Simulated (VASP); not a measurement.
# BaB6 (Pm-3m) in VASP: single point with r2SCAN

Aim: the single point of BaB6 with r2SCAN.

Program: VASP 6.6.1. These are calculated values, not measurements. Logs are shortened: lines on timing, memory, paths and dates and some standing lists are left out, and cuts for length are marked.

**1. The crystal as given**

Symmetry: Pm-3m, No. 221, cubic system. The conventional cell has a = 4.267 Å, b = 4.267 Å, c = 4.267 Å, α = 90.00°, β = 90.00°, γ = 90.00°. Ba (site symmetry m-3m) is surrounded by 24 B at 3.14 Å. Around B (site symmetry 4mm) lie 5 B at 1.76 to 1.78 Å.

The cell is a database's computed one.

**2. Single point, r2SCAN**

File POSCAR:

```
BaB6
1.0
    4.2674478747      0.0000000000      0.0000000000
    0.0000000000      4.2674478747      0.0000000000
    0.0000000000      0.0000000000      4.2674478747
Ba B
1 6
Direct
    0.0000000000      0.0000000000      0.0000000000
    0.2056548764      0.5000000000      0.5000000000
    0.5000000000      0.5000000000      0.7943451236
    0.5000000000      0.5000000000      0.2056548764
    0.5000000000      0.2056548764      0.5000000000
    0.5000000000      0.7943451236      0.5000000000
    0.7943451236      0.5000000000      0.5000000000
```

File INCAR.step1:

```
  PREC = Accurate
  ENCUT = 520
  ISMEAR = 0
  SIGMA = 0.1
  LREAL = False
  LASPH = True
  NELM = 100
  NBANDS = 23
  GGA = PE
  ALGO = Normal
  EDIFF = 1E-4
  LWAVE = True
  LCHARG = False
```

File INCAR.step2:

```
  PREC = Accurate
  ENCUT = 520
  EDIFF = 1E-7
  ISMEAR = 0
  SIGMA = 0.1
  LREAL = False
  LASPH = True
  NELM = 100
  ALGO = Normal
  ISIF = 2
  LWAVE = False
  LCHARG = True
  METAGGA = R2SCAN
  LMIXTAU = True
  LELF = True
  LVHAR = True
  NBANDS = 23
  ISTART = 1
```

File KPOINTS:

```
regular mesh
0
Gamma
  10 10 10
```

Potentials or basis: VASP PAW PBE potentials, release 64 (Ba_sv, B).

Run with:

```bash
> cat potpaw_PBE.64/Ba_sv/POTCAR potpaw_PBE.64/B/POTCAR > POTCAR
> cp INCAR.step1 INCAR
> mpirun -np 1 vasp_std > vasp.out
> cp INCAR.step2 INCAR
> mpirun -np 1 vasp_std > vasp.out
```

OUTCAR:

```text
PREC = Accurate
   ENCUT = 520
   EDIFF = 1E-7
   ISMEAR = 0
   LREAL = False
   LASPH = True
   NELM = 100
   ISIF = 2
   METAGGA = R2SCAN
   ISTART = 1

 ion  position               nearest neighbor table
   1  0.000  0.000  0.000-   2 3.14   3 3.14   4 3.14   5 3.14   6 3.14   7 3.14   2 3.14   5 3.14
                             6 3.14   7 3.14   2 3.14   3 3.14   4 3.14   7 3.14   2 3.14   7 3.14
   2  0.206  0.500  0.500-   7 1.76   4 1.78   5 1.78   6 1.78   3 1.78   1 3.14   1 3.14   1 3.14
                             1 3.14
   3  0.500  0.500  0.794-   4 1.76   2 1.78   5 1.78   6 1.78   7 1.78   1 3.14   1 3.14   1 3.14
                             1 3.14
   4  0.500  0.500  0.206-   3 1.76   2 1.78   5 1.78   6 1.78   7 1.78   1 3.14   1 3.14   1 3.14
                             1 3.14
   5  0.500  0.206  0.500-   6 1.76   3 1.78   4 1.78   2 1.78   7 1.78   1 3.14   1 3.14   1 3.14
                             1 3.14
   6  0.500  0.794  0.500-   5 1.76   3 1.78   4 1.78   2 1.78   7 1.78   1 3.14   1 3.14   1 3.14
                             1 3.14
   7  0.794  0.500  0.500-   2 1.76   3 1.78   4 1.78   5 1.78   6 1.78   1 3.14   1 3.14   1 3.14
                             1 3.14

  LATTYP: Found a simple cubic cell.
 ALAT       =     4.2674478747

  Lattice vectors:

 A1 = (   4.2674478747,   0.0000000000,   0.0000000000)
 A2 = (   0.0000000000,   4.2674478747,   0.0000000000)
 A3 = (   0.0000000000,   0.0000000000,   4.2674478747)

Analysis of symmetry for initial positions (statically):
=====================================================================
 Subroutine PRICEL returns:
 Original cell was already a primitive cell.

 Routine SETGRP: Setting up the symmetry group for a
 simple cubic supercell.

 Subroutine GETGRP returns: Found 48 space group operations
 (whereof 48 operations were pure point group operations)
 out of a pool of 48 trial point group operations.

The static configuration has the point symmetry O_h .

Analysis of symmetry for dynamics (positions and initial velocities):
=====================================================================
 Subroutine PRICEL returns:
 Original cell was already a primitive cell.

 Routine SETGRP: Setting up the symmetry group for a
 simple cubic supercell.

 Subroutine GETGRP returns: Found 48 space group operations
 (whereof 48 operations were pure point group operations)
 out of a pool of 48 trial point group operations.

The dynamic configuration has the point symmetry O_h .

 Subroutine INISYM returns: Found 48 space group operations
 (whereof 48 operations are pure point group operations),
 and found     1 'primitive' translations

----------------------------------------------------------------------------------------

                                     Primitive cell

  volume of cell :      77.7150

  direct lattice vectors                    reciprocal lattice vectors
     4.267447875  0.000000000  0.000000000     0.234332095  0.000000000  0.000000000
     0.000000000  4.267447875  0.000000000     0.000000000  0.234332095  0.000000000
     0.000000000  0.000000000  4.267447875     0.000000000  0.000000000  0.234332095

  length of vectors
     4.267447875  4.267447875  4.267447875     0.234332095  0.234332095  0.234332095

  position of ions in fractional coordinates (direct lattice)
     0.000000000  0.000000000  0.000000000
     0.205654876  0.500000000  0.500000000
     0.500000000  0.500000000  0.794345124
     0.500000000  0.500000000  0.205654876
     0.500000000  0.205654876  0.500000000
     0.500000000  0.794345124  0.500000000
     0.794345124  0.500000000  0.500000000

  ion indices of the primitive-cell ions
   primitive index   ion index
                 1           1
                 2           2
                 3           3
                 4           4
                 5           5
                 6           6
                 7           7

----------------------------------------------------------------------------------------

 KPOINTS: regular mesh

Automatic generation of k-mesh.
 Grid dimensions read from file:
 generate k-points for:   10   10   10

 Generating k-lattice:

  Cartesian coordinates                     Fractional coordinates (reciprocal lattice)
     0.023433209  0.000000000  0.000000000     0.100000000  0.000000000  0.000000000
     0.000000000  0.023433209  0.000000000     0.000000000  0.100000000  0.000000000
     0.000000000  0.000000000  0.023433209     0.000000000  0.000000000  0.100000000

  Length of vectors
     0.023433209  0.023433209  0.023433209

  Shift w.r.t. Gamma in fractional coordinates (k-lattice)
     0.000000000  0.000000000  0.000000000

 Subroutine IBZKPT returns following result:
 ===========================================

 Found     56 irreducible k-points:

 Following reciprocal coordinates:
            Coordinates               Weight
  0.000000  0.000000  0.000000      1.000000
  0.100000  0.000000  0.000000      6.000000
  0.200000  0.000000  0.000000      6.000000
  0.300000  0.000000  0.000000      6.000000
  0.400000  0.000000  0.000000      6.000000
  0.500000  0.000000  0.000000      3.000000
[... 16 lines left out ...]
  0.200000  0.100000  0.100000     24.000000
  0.300000  0.100000  0.100000     24.000000
 [... further k-points ...]
   k-points           NKPTS =     56   k-points in BZ     NKDIM =     56   number of bands    NBANDS=     23
   number of dos      NEDOS =    301   number of ions     NIONS =      7
   total plane-waves  NPLWV =  32768
   dimension x,y,z NGX =    32 NGY =   32 NGZ =   32
   dimension x,y,z NGXF=    64 NGYF=   64 NGZF=   64
   ions per type =               1   6
   NGX,Y,Z   is equivalent  to a cutoff of  12.47, 12.47, 12.47 a.u.
   NGXF,Y,Z  is equivalent  to a cutoff of  24.93, 24.93, 24.93 a.u.
 SYSTEM =  unknown system
   PREC   = accura    normal or accurate (medium, high low for compatibility)
   ISTART =      1    job   : 0-new  1-cont  2-samecut
   ICHARG =      0    charge: 1-file 2-atom 10-const
   ISPIN  =      1    spin polarized calculation?
   LNONCOLLINEAR =      F non collinear calculations
   LSORBIT =      F    spin-orbit coupling
   LASPH  =      T    aspherical Exc in radial PAW
   ENCUT  =  520.0 eV  38.22 Ry    6.18 a.u.   7.93  7.93  7.93*2*pi/ulx,y,z
   NELM   =    100;   NELMIN=  2; NELMDL=  0     # of ELM steps
   EDIFF  = 0.1E-06   stopping-criterion for ELM
   LREAL  =      F    real-space projection
   EDIFFG = 0.1E-05   stopping-criterion for IOM
   NSW    =      0    number of steps for IOM
   IBRION =     -1    ionic relax: 0-MD 1-quasi-New 2-CG
   NFREE  =      0    steps in history (QN), initial steepest desc. (CG)
   ISIF   =      2    stress and relaxation
   ISYM   =      2    0-nonsym 1-usesym 2-fastsym
   POTIM  = 0.5000    time-step for ionic-motion
   TEBEG  =    0.0;   TEEND  =   0.0 temperature during run
   PSTRESS=    0.0 pullay stress
   NELECT =      28.0000    total number of electrons
   NUPDOWN=      -1.0000    fix difference up-down
   EMIN   =  10.00;   EMAX   =-10.00  energy-range for DOS
   EFERMI =   0.00;   METHOD = LEGACY
   ISMEAR =     0;   SIGMA  =   0.10  broadening in eV -4-tet -1-fermi 0-gaus
   EFERMI_NEDOS =   21; number of points for ismear=-14 and -15
   IALGO  =     38    algorithm
   IMIX   =      4    mixing-type and parameters
     AMIX     =   0.40;   BMIX     =  1.00
     AMIX_MAG =   1.60;   BMIX_MAG =  1.00
  volume/ion in A,a.u.               =      11.10        74.92
  Fermi-wavevector in a.u.,A,eV,Ry     =   1.164911  2.201362 18.463335  1.357017
  Thomas-Fermi vector in A             =   2.301443
   LORBIT       =      0    0 simple, 1 ext, 2 COOP (PROOUT), +10 PAW based schemes
   METAGGA = R2SCAN    functional components
   LHFCALC =     F    Hartree Fock is set to
   AEXX    =    0.0000 exact exchange contribution
   IVDW    =     0    specifies the selected vdW correction
   LEPSILON=     F    determine dielectric tensor
   LRPA    =     F    only Hartree local field effects (RPA)
 non-spin polarized calculation
 Gauss-broadening in eV      SIGMA  =   0.10
  energy-cutoff  :      520.00
  volume of cell :       77.71
 maximum number of plane-waves:      2176
 NGX is ok and might be reduce to    32
   NGX = 15   NGY = 15   NGZ = 15

 number of electron      27.9999999 magnetization

 Free energy of the ion-electron system (eV)
  ---------------------------------------------------
  ext. energy  EPLUGINS =         0.00000000
  ---------------------------------------------------
  free energy    TOTEN  =       -73.85448568 eV

  energy without entropy =      -73.85377636  energy(sigma->0) =      -73.85413102

 E-fermi :   4.2362     XC(G=0): -11.3753

 val. band max:        4.2317896760   @ k =   0.5000   0.0000   0.0000
 cond. band min:       4.3330873072   @ k =   0.4000   0.0000   0.0000
 fundamental gap:      0.1012976313
 Fermi energy:         4.2362236070

 k-point     1 :       0.0000    0.0000    0.0000
  band No.  band energies     occupation
      1     -23.3332      2.00000
      2     -10.3943      2.00000
      3      -8.2630      2.00000
      4      -8.2630      2.00000
      5      -8.2630      2.00000
      6      -2.0788      2.00000
[... 15 lines left out ...]
     22      11.4644      0.00000
     23      13.1562      0.00000

 k-point     2 :       0.1000    0.0000    0.0000
  band No.  band energies     occupation
      1     -23.3296      2.00000
      2     -10.4237      2.00000
      3      -8.2482      2.00000
      4      -8.2482      2.00000
      5      -8.2465      2.00000
      6      -2.8536      2.00000
[... 15 lines left out ...]
     22      11.2666      0.00000
     23      12.1496      0.00000

 k-point     3 :       0.2000    0.0000    0.0000
  band No.  band energies     occupation
      1     -23.3202      2.00000
      2     -10.5030      2.00000
      3      -8.2089      2.00000
      4      -8.2089      2.00000
      5      -8.1891      2.00000
      6      -3.6842      2.00000
[... 15 lines left out ...]
     22      10.8256      0.00000
     23      11.4291      0.00000
[... 495 lines left out ...]
 k-point    23 :       0.2000    0.1000    0.1000
  band No.  band energies     occupation
      1     -23.3133      2.00000
      2     -10.4902      2.00000
      3      -8.3918      2.00000
      4      -8.2741      2.00000
      5      -7.9857      2.00000
      6      -3.6596      2.00000
[... 15 lines left out ...]
     22      11.4675      0.00000
     23      12.3299      0.00000

 k-point    24 :       0.3000    0.1000    0.1000
  band No.  band energies     occupation
      1     -23.3018      2.00000
      2     -10.5469      2.00000
      3      -8.3848      2.00000
      4      -8.2174      2.00000
      5      -7.9604      2.00000
      6      -4.2381      2.00000
[... 15 lines left out ...]
     22      11.9846      0.00000
     23      12.4110      0.00000

 [... further k-points ...]
[... 5 lines left out ...]
  --------------------------------------------------------------------------------------
  -------------------------------------------------------------------------------------
  Total        0.5095904      0.5095904      0.5095904     -0.0000000     -0.0000000      0.0000000
  in kB       10.5057528     10.5057528     10.5057528     -0.0000000     -0.0000000      0.0000000
  external PRESSURE =      10.5057528 kB  Pullay stress =       0.0000000 kB

 VOLUME and BASIS-vectors are now :
 -----------------------------------------------------------------------------
  energy-cutoff  :      520.00
  volume of cell :       77.71
      direct lattice vectors                 reciprocal lattice vectors
     4.267447875  0.000000000  0.000000000     0.234332095  0.000000000  0.000000000
     0.000000000  4.267447875  0.000000000     0.000000000  0.234332095  0.000000000
     0.000000000  0.000000000  4.267447875     0.000000000  0.000000000  0.234332095

 POSITION                                       TOTAL-FORCE (eV/Angst)
 -----------------------------------------------------------------------------------
      0.00000      0.00000      0.00000         0.000000      0.000000      0.000000
      0.87762      2.13372      2.13372         0.012556      0.000000      0.000000
      2.13372      2.13372      3.38983        -0.000000     -0.000000     -0.012556
      2.13372      2.13372      0.87762         0.000000      0.000000      0.012556
      2.13372      0.87762      2.13372         0.000000      0.012556      0.000000
      2.13372      3.38983      2.13372        -0.000000     -0.012556      0.000000
      3.38983      2.13372      2.13372        -0.012556     -0.000000      0.000000
 -----------------------------------------------------------------------------------
    total drift:                                0.000000     -0.000000      0.000000

  FREE ENERGIE OF THE ION-ELECTRON SYSTEM (eV)
  ---------------------------------------------------
  free  energy   TOTEN  =       -73.8544856812 eV

  energy  without entropy=      -73.8537763574  energy(sigma->0) =      -73.85413102
```

Run time: 3.7 min. Hardware: 1 thread of Intel Xeon Platinum 8259CL at 2.50GHz (Skylake/Cascade Lake), shared host; peak memory 0.24 GiB.

What came out:

```
Free energy            : -73.8545 eV
Pressure               : 1.1 GPa
Largest force          : 0.013 eV/Å
Band gap on the k mesh : none (metal or under the smearing width)
```

Forces on the atoms (eV/Å):
```
Ba   0.000  0.000  0.000
B    0.013  0.000  0.000
B    0.000  0.000 -0.013
B    0.000  0.000  0.013
B    0.000  0.013  0.000
B    0.000 -0.013  0.000
B   -0.013  0.000  0.000
```

Caveat: the PAW data sets were made with another functional, which shifts forces and pressure a little. The run has no spin-orbit coupling, so splittings on Ba are missing.
